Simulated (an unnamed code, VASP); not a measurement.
## KI: VASP beside the unnamed code

One calculation is typed for both programs; each brings its own data sets and cutoff. How far apart do they land? The cell comes out of the VASP series on this material, whose earlier steps may have relaxed, scaled or displaced it; both programs get it as it stands.

Method: plane waves, with VASP 6.6.1 beside it; single point at LDA, band structure at LDA, spin-orbit coupling and band structure at LDA, in the unnamed code.

### Step 1. Set-up

The structure is cubic, space group Pm-3m (No. 221). Conventional cell: a = 4.291 Å, b = 4.291 Å, c = 4.291 Å, α = 90.00°, β = 90.00°, γ = 90.00°. Nearest to K lie 8 I at 3.72 Å. Nearest to I lie 8 K at 3.72 Å. Farther neighbours and most contacts between anions are not listed.

Coordinates:

```cif
data_structure
_symmetry_space_group_name_H-M 'P 1'
_symmetry_Int_Tables_number 1
_cell_length_a 4.2912
_cell_length_b 4.2912
_cell_length_c 4.2912
_cell_angle_alpha 90.000
_cell_angle_beta 90.000
_cell_angle_gamma 90.000
_cell_volume 79.02
loop_
_atom_site_label
_atom_site_type_symbol
_atom_site_fract_x
_atom_site_fract_y
_atom_site_fract_z
_atom_site_occupancy
K1 K 0.00000 0.00000 0.00000 1
I2 I 0.50000 0.50000 0.50000 1
```

### Step 2. The unnamed code: single point, LDA

The unnamed code runs on its default PAW (the set named soft_2) files.

With cell and atoms fixed, the geometry can't cause a difference; cores, projectors, grids and the points listed under the comparison can.

input.yaml

```yaml
crystal:
  lattice:
    - [4.291197, 0.0, 0.0]
    - [0.0, 4.291197, 0.0]
    - [0.0, 0.0, 4.291197]
  atoms:
    - { symbol: K, position: [0.0, 0.0, 0.0] }
    - { symbol: I, position: [0.5, 0.5, 0.5] }
hamiltonian:
  xc: lda
  pseudopotentials: { kind: paw }
kpoints:
  mp_grid: { grid: [6, 6, 6] }
scf:
  occupations: { method: gaussian, width: 0.02 }
  n_extra_bands: 4
output:
  forces: true
  stress: true
  eigenvalues: true
  write_density: true
  write_potential: true
  elf: true
  volumetric_format: npy
```

On the command line:

```bash
$ dft run input.yaml --threads 2 --pin off --max-ram 4608MiB --backend cpu --events-out ev --progress --plain --runs-dir out
```

Numbers of over 12 decimals in the logs are rounded to 6 here.

What it wrote:

```text
scf.n_extra_bands = 4 over 13 filled bands (N_el = 26.0): the run solves 17 bands
Engine: dft, aarch64-unknown-linux-gnu
Pseudopotentials: kind: paw
Pseudopotential: K, paw, valence charge 9, recommended cutoff 420 eV (normal), K.paw
Pseudopotential: I, paw, valence charge 17, recommended cutoff 420 eV (normal), I.paw
Functional definition: SPW92
  exchange = slater_x
  correlation = pw_c
Crystal: 2 atoms, lattice volume = 79.020 Å³
Basis set: ecut = 420 eV, 1551 PW (Γ)
Bands: 17, of which v1, the nominal top of the filled ones, is band 13 counted from 1 (12 counted from 0)
Symmetry: 48 space group operations
Space group: Pm-3m (ITA 221), of the structure as read, at distance tolerance 4.3e-5 Å
k-points: 20 of 216
Non-local potential: K, projectors of the file, l = 0: 3, l = 1: 2, l = 2: 2
Non-local potential: I, projectors of the file, l = 0: 2, l = 1: 2, l = 2: 2, l = 3: 2
PAW form: soft (Blöchl's): semilocal exchange-correlation on the pseudo side does not see the compensation charge
PAW frozen core: K, regenerated for the run's functional, and the local potential with it (the file was generated under x = pbe(κ = 0.804, μ = 0.219515), c = pbe(β = 0.066725))
PAW frozen core: I, regenerated for the run's functional, and the local potential with it (the file was generated under x = pbe(κ = 0.804, μ = 0.219515), c = pbe(β = 0.066725))
PAW one-centre angular grid: K, 110 points (default); XC on 64 Gauss nodes
PAW one-centre angular grid: I, 590 points (default); XC on 64 Gauss nodes
Initial density: superposition of atomic densities (neutral atoms: chi_scale 0, normalization atom), corrected by the library's trained network
Initial wavefunctions: pseudopotential atomic-orbital guess
Functional: x = slater, c = lda
SCF iter   1: F=—  HF=-8854.979643 eV  |F-HF|=—  |Δ(HF+E_count)|=         —  Δρ=4.60e-3  dr2=8.86e-3  ethr=1.77e-3  ⟨swp⟩=7.9  Hψ=2044  notcnv=0
preconditioner: auto → Resta (q_TF=auto, 2.267 Å⁻¹)  ε∞=2.4  [insulator: Δε(μ)=2.958 eV  Ē_g=13.448 eV  σ=0.020 eV  W_gap=1.00  n_scr=18 (ndim 8)  ℏωp=15.6 eV  f_vac=0.059  D(μ)=0.00/eV (n_scr^D=0)  ε∞_Penn≈2.4]
SCF iter   2: F=—  HF=-8854.977025 eV  |F-HF|=—  |Δ(HF+E_count)|=   2.62e-3  Δρ=2.49e-3  dr2=2.78e-3  ethr=3.41e-5  ⟨swp⟩=2.0  Hψ=724  notcnv=0
SCF iter   3: F=—  HF=-8854.976707 eV  |F-HF|=—  |Δ(HF+E_count)|=   3.19e-4  Δρ=3.50e-4  dr2=1.07e-4  ethr=1.07e-5  ⟨swp⟩=2.9  Hψ=636  notcnv=0
SCF iter   4: F=—  HF=-8854.976648 eV  |F-HF|=—  |Δ(HF+E_count)|=   5.87e-5  Δρ=7.83e-5  dr2=6.42e-6  ethr=4.12e-7  ⟨swp⟩=2.0  Hψ=600  notcnv=0
SCF iter   5: F=—  HF=-8854.976651 eV  |F-HF|=—  |Δ(HF+E_count)|=   3.55e-6  Δρ=2.47e-5  dr2=7.57e-7  ethr=2.47e-8  ⟨swp⟩=2.6  Hψ=613  notcnv=0
SCF iter   6: F=-8854.976651 eV  HF=-8854.976651 eV  |F-HF|=9.81e-9  |Δ(HF+E_count)|=   9.41e-8  Δρ=3.33e-6  dr2=1.57e-8  ethr=3.85e-10  ⟨swp⟩=10.7  Hψ=2623  notcnv=0
SCF 1 converged in 6 iterations: F = -8854.976651 eV  dr2 = 1.57e-8
  greatest PAW one-centre occupation: 1.000 electrons in one spin orbital (limit 2), on the I atom at site 1 (counted from 0), in its partial waves of l = 2
SCF converged after 6 iterations
Free energy (F): -8854.976651 eV
Harris-Foulkes:  -8854.976651 eV  (|F-HF|=9.81e-9)
Internal energy: -8854.976651 eV  (E = F + TS)
E sigma→0 (E₀):  -8854.976651 eV
Fermi energy:    5.096334 eV
--- Per-component energies (eV) ---
  E_band       = -501.818502
  E_kinetic    = 443.030627
  E_local      = -2653.620469  (includes V_loc(G=0)·N_el)
  E_nonlocal   = -69.997451
  E_hartree    = 1261.010751
  E_xc         = -260.225140
  E_vxc        = -292.144230  (∫ρ·V_xc dr)
  E_paw        = -5403.123988  (= ΣΔE_a)
  E_vpaw       = -451.114024  (= ΣTr[D̂ρ^β])
  E_aug_tail   = 0.000057  (compensation charges beyond the density's cutoff)
  E_ewald      = -2173.089753
  E_core_change = 1.038715  (= ΣΔE_core)
  E_smearing   = -0.000000  (= −TS)
  E_closure    = -0.000000  (closes the sum)
  Σ components = -8854.976651   (vs F -8854.976651, Δ=0.00e0)
--- Forces (eV/Å), atoms counted from 1 ---
  atom   1  K     -0.00000000    -0.00000000     0.00000000
  atom   2  I      0.00000000     0.00000000     0.00000000
  max |Σ_I F_I| component: 6.18e-30 eV/Å
--- Stress (GPa, compression-positive) ---
       -1.711115      -0.000000       0.000000
       -0.000000      -1.711115       0.000000
        0.000000       0.000000      -1.711115
  P = ⅓ Tr σ = -1.7111 GPa (-17.111 kbar)
--- Band table (eV; the first three rows and the last of 20) ---
  k-point 0: bands = [... 9 lower, -7.6666, 3.2340, 3.2340, 3.2340, 6.5896, 8.1671, 8.1671, 11.8445]
  k-point 1: bands = [... 9 lower, -7.5848, 2.5597, 3.2520, 3.2520, 7.1923, 8.3644, 8.8306, 11.7526]
  k-point 2: bands = [... 9 lower, -7.4258, 1.6224, 3.2879, 3.2879, 8.1683, 8.9329, 10.0794, 11.5156]
  k-point 19: bands = [... 9 lower, -7.1516, 1.9113, 1.9113, 1.9113, 9.0239, 9.0239, 9.0239, 12.2418]
```

Elapsed: 1.4 s, on 2 threads of Arm Neoverse V2, shared host; peak memory 0.31 GiB; 2.2 s of CPU time.

The run ends at a pressure of -1.71 GPa.

### Step 3. VASP: single point, LDA

The same cell, functional (in two slightly different forms), mesh and smearing now go to VASP, with its own data sets and cutoff.

Lines of VASP's logs that name or quote its potential files are left out.

INCAR

```
SYSTEM = KI
PREC = Accurate
ENCUT = 400
EDIFF = 1E-08
NELM = 100
ISMEAR = 0
SIGMA = 0.02
LREAL = .FALSE.
ALGO = Normal
GGA = CA
NBANDS = 14
LORBIT = 11
LWAVE = .FALSE.
LCHARG = .FALSE.
KPAR = 4
```

POSCAR

```
KI
1.0
    4.2911970000      0.0000000000      0.0000000000
    0.0000000000      4.2911970000      0.0000000000
    0.0000000000      0.0000000000      4.2911970000
K I
1 1
Direct
    0.0000000000      0.0000000000      0.0000000000
    0.5000000000      0.5000000000      0.5000000000
```

KPOINTS

```
Automatic mesh
0
Gamma
6 6 6
0 0 0
```

KPOINTS_OPT

```
points round the band edges
26
Reciprocal
  0.5000000000   0.5000000000   0.0000000000 1
  0.0000000000   0.0000000000   0.0000000000 1
  0.4945362783   0.5000000000   0.0000000000 1
  0.5054637217   0.5000000000   0.0000000000 1
  0.5000000000   0.4945362783   0.0000000000 1
  0.5000000000   0.5054637217   0.0000000000 1
  0.5000000000   0.5000000000  -0.0054637217 1
  0.5000000000   0.5000000000   0.0054637217 1
  0.4795110436   0.5000000000   0.0000000000 1
  0.5204889564   0.5000000000   0.0000000000 1
  0.5000000000   0.4795110436   0.0000000000 1
  0.5000000000   0.5204889564   0.0000000000 1
  0.5000000000   0.5000000000  -0.0204889564 1
  0.5000000000   0.5000000000   0.0204889564 1
 -0.0054637217   0.0000000000   0.0000000000 1
  0.0054637217   0.0000000000   0.0000000000 1
  0.0000000000  -0.0054637217   0.0000000000 1
  0.0000000000   0.0054637217   0.0000000000 1
  0.0000000000   0.0000000000  -0.0054637217 1
  0.0000000000   0.0000000000   0.0054637217 1
 -0.0204889564   0.0000000000   0.0000000000 1
  0.0204889564   0.0000000000   0.0000000000 1
  0.0000000000  -0.0204889564   0.0000000000 1
  0.0000000000   0.0204889564   0.0000000000 1
  0.0000000000   0.0000000000  -0.0204889564 1
  0.0000000000   0.0000000000   0.0204889564 1
```

Potentials, in the order of the species: K_sv and I (LDA family, release 64).

On the command line:

```bash
$ mpirun -np 4 vasp_std
```

What it wrote:

```text
[banner, memory and clock lines left out]
running    4 mpi-ranks, on    1 nodes
 distrk:  each k-point on    1 cores,    4 groups
 distr:  one band on    1 cores,    1 groups

 POSCAR found type information on POSCAR K I
 POSCAR found :  2 types and       2 ions
 LDA part: xc-table for (Slater(with rela. corr.)+CA(PZ))
 , standard interpolation
 POSCAR, INCAR and KPOINTS ok, starting setup
 FFT: planning ... GRIDC
 FFT: planning ... GRID_SOFT
 FFT: planning ... GRID
 WAVECAR not read
 entering main loop
       N       E                     dE             d eps       ncg     rms          rms(c)
DAV:   1     0.804162060277E+02    0.80416E+02   -0.56605E+03   560   0.799E+02
DAV:   2    -0.158320559642E+01   -0.81999E+02   -0.77077E+02   718   0.221E+02
DAV:   3    -0.600068366929E+01   -0.44175E+01   -0.44029E+01   798   0.432E+01
DAV:   4    -0.616886976921E+01   -0.16819E+00   -0.16814E+00   848   0.860E+00
DAV:   5    -0.617087242430E+01   -0.20027E-02   -0.20026E-02   804   0.919E-01    0.285E+00
DAV:   6    -0.607691921130E+01    0.93953E-01   -0.62385E-02   662   0.198E+00    0.206E+00
DAV:   7    -0.605103454528E+01    0.25885E-01   -0.71801E-02   712   0.170E+00    0.794E-01
DAV:   8    -0.605063271400E+01    0.40183E-03   -0.13608E-02   646   0.908E-01    0.209E-01
DAV:   9    -0.605055548968E+01    0.77224E-04   -0.81457E-04   776   0.199E-01    0.853E-02
DAV:  10    -0.605052722180E+01    0.28268E-04   -0.15496E-04   712   0.901E-02    0.349E-02
DAV:  11    -0.605052451108E+01    0.27107E-05   -0.15591E-05   752   0.216E-02    0.127E-02
DAV:  12    -0.605052476649E+01   -0.25540E-06   -0.11185E-06   692   0.619E-03    0.275E-02
DAV:  13    -0.605052462829E+01    0.13819E-06   -0.47542E-07   662   0.395E-03    0.417E-03
DAV:  14    -0.605052462433E+01    0.39618E-08   -0.26238E-08   776   0.110E-03
   1 F= -.60505246E+01 E0= -.60505246E+01  d E =-.868247E-47
 Start KPOINTS_OPT (optional k-point list driver)
k-point batch [1-20\26]
       N       E                     dE             ncg
DAV:   1    -0.134533655496E+04   -0.72958E+04      560
DAV:   2    -0.292347477408E+04   -0.15781E+04      698
DAV:   3    -0.301181542612E+04   -0.88341E+02      762
DAV:   4    -0.301530751794E+04   -0.34921E+01      858
DAV:   5    -0.301535249959E+04   -0.44982E-01      768
DAV:   6    -0.301535428645E+04   -0.17869E-02      828
DAV:   7    -0.301535430123E+04   -0.14787E-04      796
DAV:   8    -0.301535430166E+04   -0.42575E-06      836
DAV:   9    -0.301535430167E+04   -0.72678E-08      630
k-point batch [21-26\26]
       N       E                     dE             ncg
DAV:   1     0.340142954220E+04   -0.53424E+03      168
DAV:   2     0.291811559012E+04   -0.48331E+03      216
DAV:   3     0.289264477662E+04   -0.25471E+02      230
DAV:   4     0.289155207200E+04   -0.10927E+01      254
DAV:   5     0.289154229109E+04   -0.97809E-02      236
DAV:   6     0.289154200103E+04   -0.29006E-03      256
DAV:   7     0.289154199869E+04   -0.23425E-05      224
DAV:   8     0.289154199861E+04   -0.79932E-07      244
DAV:   9     0.289154199860E+04   -0.14279E-08      180
```

Parts of OUTCAR (step 3):

```text
ion  position               nearest neighbor table
   1  0.000  0.000  0.000-
   2  0.500  0.500  0.500-

  LATTYP: Found a simple cubic cell.
 ALAT       =     4.2911970000

 Subroutine GETGRP returns: Found 48 space group operations
 (whereof 48 operations were pure point group operations)

The static configuration has the point symmetry O_h .

 Found     20 irreducible k-points:

   k-points           NKPTS =     20   k-points in BZ     NKDIM =     20   number of bands    NBANDS=     14

   dimension x,y,z NGX =    28 NGY =   28 NGZ =   28
   dimension x,y,z NGXF=    56 NGYF=   56 NGZF=   56

   ENCUT  =  400.0 eV  29.40 Ry    5.42 a.u.   7.00  7.00  7.00*2*pi/ulx,y,z

   NELECT =      16.0000    total number of electrons

 k-points in reciprocal lattice and weights: Automatic mesh
   0.00000000  0.00000000  0.00000000       0.005
   0.16666667  0.00000000  0.00000000       0.028
   0.33333333  0.00000000  0.00000000       0.028
   0.50000000  0.00000000  0.00000000       0.014
   0.16666667  0.16666667  0.00000000       0.056
   0.33333333  0.16666667  0.00000000       0.111
   0.50000000  0.16666667  0.00000000       0.056
   0.33333333  0.33333333  0.00000000       0.056
   0.50000000  0.33333333  0.00000000       0.056
[...]
0.50000000  0.50000000  0.33333333       0.028
   0.50000000  0.50000000  0.50000000       0.005

 average (electrostatic) potential at core
       1 -35.3064       2 -94.1713

 E-fermi :   0.8765

 k-point     1 :       0.0000    0.0000    0.0000
  band No.  band energies     occupation
    ...
      4     -12.0048      2.00000
      5     -10.5503      2.00000
      6       0.3065      2.00000
      7       0.3065      2.00000
      8       0.3065      2.00000
      9       3.6739      0.00000
     10       5.2233      0.00000
     11       5.2233      0.00000
     12       8.9221      0.00000
     13       8.9221      0.00000
    ...

 k-point     2 :       0.1667    0.0000    0.0000
  band No.  band energies     occupation
    ...
      4     -12.0017      2.00000
      5     -10.4682      2.00000
      6      -0.3691      2.00000
      7       0.3245      2.00000
      8       0.3245      2.00000
      9       4.2749      0.00000
     10       5.4206      0.00000
     11       5.8898      0.00000
     12       8.8270      0.00000
     13       8.8270      0.00000
    ...

 k-point     3 :       0.3333    0.0000    0.0000
  band No.  band energies     occupation
    ...
      4     -11.9955      2.00000
      5     -10.3083      2.00000
      6      -1.3087      2.00000
      7       0.3604      2.00000
      8       0.3604      2.00000
      9       5.2478      0.00000
     10       5.9899      0.00000
     11       7.1489      0.00000
     12       8.5658      0.00000
     13       8.8088      0.00000
    ...

  Total       -0.8283292     -0.8283292     -0.8283292      0.0000000      0.0000000     -0.0000000
  in kB      -16.7949290    -16.7949290    -16.7949290      0.0000000      0.0000000     -0.0000000
  external PRESSURE =     -16.7949290 kB  Pullay stress =       0.0000000 kB

  energy-cutoff  :      400.00
  volume of cell :       79.02
      direct lattice vectors                 reciprocal lattice vectors
     4.291197000  0.000000000  0.000000000     0.233035211  0.000000000  0.000000000
     0.000000000  4.291197000  0.000000000     0.000000000  0.233035211  0.000000000
     0.000000000  0.000000000  4.291197000     0.000000000  0.000000000  0.233035211

 POSITION                                       TOTAL-FORCE (eV/Angst)
 -----------------------------------------------------------------------------------
      0.00000      0.00000      0.00000         0.000000      0.000000      0.000000
      2.14560      2.14560      2.14560         0.000000      0.000000      0.000000
 -----------------------------------------------------------------------------------
    total drift:                               -0.000000      0.000000      0.000000

  FREE ENERGIE OF THE ION-ELECTRON SYSTEM (eV)
  ---------------------------------------------------
  free  energy   TOTEN  =        -6.0505246243 eV

  energy  without entropy=       -6.0505246243  energy(sigma->0) =       -6.05052462

 total charge
# of ion       s       p       d       tot
------------------------------------------
    1        1.954   5.552   0.021   7.527
    2        1.502   2.823   0.003   4.328
--------------------------------------------------
tot          3.456   8.375   0.024  11.855

[... 3 further parts left out ...]
```

The run ends at a pressure of -1.68 GPa.

### Step 4. Comparison

Known differences besides the PAW data sets themselves: the two LDA forms differ slightly; the data sets hold 26 valence electrons in the unnamed code (default PAW (the set named soft_2) files) and 16 in VASP; the cutoff is 420 eV in the unnamed code and 400 eV in VASP; the unnamed code makes its cores anew for this functional, VASP keeps those of its LDA data sets. Total energies have different zeros and are not compared.

Both answers:

| quantity | unnamed code | VASP | difference |
| --- | --- | --- | --- |
| pressure (GPa) | -1.71 | -1.68 | -0.03 |
| gap on the k mesh (eV) | 2.987 | 2.997 | -0.011 |

The unnamed code's pressure holds a Pulay correction of 0.02 GPa; VASP's holds none.

(Continued in part 2 of 2.)

[Lines on the potential files, build, host, timing and source positions are cut from VASP's logs without a mark.]

[Logs are printed without paths, hosts, clocks, repeated set-up lines and the standing remarks that a program may print on its own settings, such as how far it seeks lower states.]

[Hosts, paths, dates, database ids (printed as entryN), source tags and the programs' standing remarks are cut or masked in the printed files.]
